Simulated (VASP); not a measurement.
# In3Cu under changes of volume

One of the cells (22.971 Å³/atom); the others are scaled copies at fixed shape and fractional positions:

```
CELL_PARAMETERS angstrom
4.51246 0.00000 0.00000
0.00000 4.51246 0.00000
0.00000 0.00000 4.51246
ATOMIC_POSITIONS crystal
In 0.50000 0.50000 0.00000
In 0.50000 0.00000 0.50000
In 0.00000 0.50000 0.50000
Cu 0.00000 0.00000 0.00000
```

The cell comes from a database or a generator and needn't be the stable form of this composition.

- Program: VASP 6.6.1
- Functional: PBEsol
- Potentials or basis: VASP PAW PBE potentials, release 64 (In_d, Cu)
- Cutoff: 520 eV
- k mesh: 6 × 6 × 6
- Occupations: fermi-dirac, width 0.05 eV
- Spin: no spin polarisation

| volume (Å³/atom) | energy over the lowest point (meV/atom) | pressure (GPa) |
| --- | --- | --- |
| 21.169 | 0.00 | 0.2 |
| 21.620 | 0.65 | -0.9 |
| 22.070 | 4.44 | -2.0 |
| 22.971 | 20.20 | -3.7 |
| 23.421 | 31.54 | -4.4 |
| 23.872 | ? | ? |

What does the run at 23.872 Å³/atom give?

Energy over the lowest point 44.75 meV/atom; pressure -5.0 GPa.

Worked out: A Birch-Murnaghan fit of order 3 (a polynomial in V^(-2/3)) to the other rows has its minimum at 21.31 Å³/atom with B0 = V·E''(V) = 58 GPa and B' = 4.5. It gives 44.90 meV/atom at 23.872 Å³/atom, against the run's 44.75, and -dE/dV = -5.1 GPa, against -5.0.

Energies are extrapolated to zero smearing.

Caveats: the PAW data sets were made with another functional, which shifts forces and pressure a little.

Timing: 6 timed runs behind this (PBEsol equation of state; inputs of 4 atoms) took 46 to 58 s of wall time each (median 52 s), on one MPI rank of Intel Xeon Platinum 8559C (Emerald Rapids). Launch command: `mpirun -np 1 vasp_std > vasp.out`. The hosts were shared with other jobs.
